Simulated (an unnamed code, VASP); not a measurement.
# Si3Sb2O9 (P6_3/m) in two plane-wave programs, part 3 of 3

Wanted: the spread between two codes on one cell, functional and k mesh. Of the first pair: The structure shown is the start of the unnamed-code relaxation below; VASP solves that cell, so the two are compared at the walk's first step.

VASP 6.6.1 and the unnamed code.

So far. Step 3 (VASP: single point, r2SCAN, start cell, pair 1): The run ends at a pressure of 0.07 GPa, with forces up to 0.016 eV/Å.

### Step 6. VASP: single point, r2SCAN, relaxed cell, pair 2

Level of this step: r2SCAN; plane waves and PAW (Si, Sb, O) (VASP).

The same cell, functional, mesh and smearing now go to VASP, with its own data sets.

INCAR reads:

```
SYSTEM = Si3Sb2O9
PREC = Accurate
ENCUT = 660
EDIFF = 1E-06
NELM = 120
ISMEAR = -1
SIGMA = 0.01
LREAL = .FALSE.
ALGO = Normal
METAGGA = R2SCAN
LASPH = .TRUE.
NBANDS = 96
LORBIT = 11
LWAVE = .FALSE.
LCHARG = .FALSE.
ISIF = 2
GGA_COMPAT = .FALSE.
EFERMI = MIDGAP
LMIXTAU = .TRUE.
KPAR = 4
```

POSCAR reads:

```
Si3Sb2O9
1.0
    6.9268389208      0.0000000290      0.0000000000
   -3.4634194855      5.9988184588      0.0000000000
    0.0000000000      0.0000000000      9.2877137520
Si Sb O
6 4 18
Direct
    0.9243240467      0.7213964356      0.7500000000
    0.2786035642      0.2029276110      0.7500000000
    0.2029276110      0.9243240467      0.2500000000
    0.7970723888      0.0756759531      0.7500000000
    0.7213964356      0.7970723888      0.2500000000
    0.0756759531      0.2786035642      0.2500000000
    0.6666666666      0.3333333332      0.4871953615
    0.6666666666      0.3333333332      0.0128046385
    0.3333333332      0.6666666666      0.9871953615
    0.3333333332      0.6666666666      0.5128046385
    0.9339745648      0.7550910908      0.2500000000
    0.8979005746      0.5792335399      0.6061865430
    0.8979005746      0.5792335399      0.8938134570
    0.4207664599      0.3186670345      0.6061865430
    0.4207664599      0.3186670345      0.8938134570
    0.2449089090      0.1788834738      0.2500000000
    0.1788834738      0.9339745648      0.7500000000
    0.6813329653      0.1020994252      0.6061865430
    0.6813329653      0.1020994252      0.8938134570
    0.3186670345      0.8979005746      0.1061865430
    0.3186670345      0.8979005746      0.3938134570
    0.8211165260      0.0660254350      0.2500000000
    0.7550910908      0.8211165260      0.7500000000
    0.5792335399      0.6813329653      0.1061865430
    0.5792335399      0.6813329653      0.3938134570
    0.1020994252      0.4207664599      0.1061865430
    0.1020994252      0.4207664599      0.3938134570
    0.0660254350      0.2449089090      0.7500000000
```

KPOINTS reads:

```
Automatic mesh
0
Gamma
5 5 3
0 0 0
```

The projector-augmented-wave data sets are Si, Sb and O (PBE family, release 64).

The run is started by

```
> mpirun -np 4 vasp_std
```

The log of the run:

```text
[banner, memory and clock lines left out]
running    4 mpi-ranks, on    1 nodes
[...]
[... a notice as in an earlier step ...]

 [... a notice as in an earlier step ...]

 LDA part: xc-table for (None), standard interpolation
 POSCAR, INCAR and KPOINTS ok, starting setup
[...]
entering main loop
       N       E                     dE             d eps       ncg     rms          rms(c)
DAV:   1     0.113597228235E+04    0.11360E+04   -0.86857E+04  1920   0.179E+03
DAV:   2    -0.275396604210E+03   -0.14114E+04   -0.13746E+04  2392   0.351E+02
DAV:   3    -0.404847773029E+03   -0.12945E+03   -0.12833E+03  2176   0.121E+02
DAV:   4    -0.407982697891E+03   -0.31349E+01   -0.31203E+01  2296   0.195E+01
[...]
DAV:  20    -0.332045696318E+03   -0.86889E-04   -0.44685E-05  2072   0.382E-02    0.302E-03
DAV:  21    -0.332045702639E+03   -0.63210E-05   -0.52269E-06  1936   0.136E-02    0.104E-03
DAV:  22    -0.332045703380E+03   -0.74096E-06   -0.52656E-07  1440   0.400E-03
   1 F= -.33204570E+03 E0= -.33204570E+03  d E =0.000000E+00
```

Parts of OUTCAR (step 6):

```text
  Total       -0.2757819     -0.2757819      0.3330441     -0.0000018     -0.0000000      0.0000000
  in kB       -1.1448978     -1.1448978      1.3826195     -0.0000074     -0.0000000      0.0000000
  external PRESSURE =      -0.3023921 kB  Pullay stress =       0.0000000 kB

 POSITION                                       TOTAL-FORCE (eV/Angst)
 -----------------------------------------------------------------------------------
      3.90415      4.32753      6.96579         0.008525     -0.013106      0.000000
      1.22702      1.21733      6.96579         0.007088      0.013936      0.000000
     -1.79568      5.54485      2.32193         0.015613      0.000830      0.000000
      5.25909      0.45397      6.96579        -0.015613     -0.000830      0.000000
      2.23640      4.78149      2.32193        -0.007088     -0.013936      0.000000
     -0.44073      1.67129      2.32193        -0.008525      0.013106      0.000000
      3.46342      1.99961      4.52493         0.000000     -0.000000     -0.131867
      3.46342      1.99961      0.11893         0.000000     -0.000000      0.131867
     -0.00000      3.99921      9.16879         0.000000     -0.000000     -0.131867
     -0.00000      3.99921      4.76278         0.000000     -0.000000      0.131867
      3.85429      4.52965      2.32193         0.002797      0.006237      0.000000
      4.21348      3.47472      5.63009         0.024371     -0.004530     -0.014856
      4.21348      3.47472      8.30148         0.024371     -0.004530      0.014856
      1.81090      1.91163      5.63009        -0.008262      0.023371     -0.014856
[...]
-----------------------------------------------------------------------------------
    total drift:                                0.000008      0.000014     -0.000000

  FREE ENERGIE OF THE ION-ELECTRON SYSTEM (eV)
  ---------------------------------------------------
  free  energy   TOTEN  =      -332.0457033801 eV

  energy  without entropy=     -332.0457033801  energy(sigma->0) =     -332.04570338

[... 1 part as in an earlier step ...]

[... 2 further parts left out ...]
[key lines of the parts left out:]
E-fermi :   5.3891
```

The run ends at a pressure of -0.03 GPa, with forces up to 0.13 eV/Å.

### Step 7. Comparison

What differs besides the data sets and the points named for the pairs above, as far as they apply: the data sets hold 192 valence electrons in the unnamed code (on its PAW soft_1 files) and 152 in VASP; the cutoff is 500 eV in the unnamed code and 660 eV in VASP; the unnamed code's pressure holds a Pulay correction, VASP's none. Total energies have different zeros and are not compared.

Compared:

```tsv
quantity	unnamed code	VASP	difference
pressure (GPa)	-0.01	-0.03	+0.02
gap on the k mesh (eV)	4.775	4.758	+0.016
```

Forces on 7 of the 28 atoms, those with the largest forces and the largest differences (eV/Å; atoms numbered as in POSCAR):

```tsv
atom	unnamed code x, y, z	VASP x, y, z
Sb7	0.000, 0.000, 0.006	0.000, 0.000, -0.132
Sb8	0.000, 0.000, -0.006	0.000, 0.000, 0.132
Sb9	0.000, 0.000, 0.006	0.000, 0.000, -0.132
Sb10	0.000, 0.000, -0.006	0.000, 0.000, 0.132
O19	-0.002, 0.000, 0.003	-0.016, -0.019, 0.015
O20	0.002, 0.000, -0.003	0.016, 0.019, -0.015
O21	0.002, 0.000, 0.003	0.016, 0.019, 0.015
```

The forces differ by 32 meV/Å r.m.s., where the r.m.s. force is 0.003 eV/Å in the unnamed code and 0.031 eV/Å in VASP: the atoms lie near their places of rest in the unnamed code, so a percentage would say little (all taken over all components). A gap on the mesh is an upper bound, since the band edges may lie between its points.

### Step 8. Summary of results

| Property | Result |
| --- | --- |
| r.m.s. force difference (single point, r2SCAN, start cell, pair 1) | 32 meV/Å |
| r.m.s. force difference (single point, r2SCAN, relaxed cell, pair 2) | 32 meV/Å |

The r.m.s. force difference is 32 meV/Å (single point, r2SCAN, relaxed cell, pair 2), beyond the 12 meV/Å picked in this series as the mark of a large difference. The data sets hold unlike numbers of valence electrons (192 in the unnamed code and 152 in VASP), so part of the differences may come from the potentials. What causes the difference of the single point, r2SCAN, start cell, pair 1 pair stays open here. What causes the difference of the single point, r2SCAN, relaxed cell, pair 2 pair stays open here. Such differences can come from data sets, numerical settings and the points named under the comparisons, not from the functional's error against experiment.

[Lines on the potential files, build, host, timing and source positions are cut from VASP's logs without a mark.]

[Logs are printed without paths, hosts, clocks, repeated set-up lines and the standing remarks that a program may print on its own settings, such as how far it seeks lower states.]

[Hosts, paths, dates, database ids (printed as entryN), source tags and the programs' standing remarks are cut or masked in the printed files.]

[VASP runs that did not converge can be left out without a line of their own.]
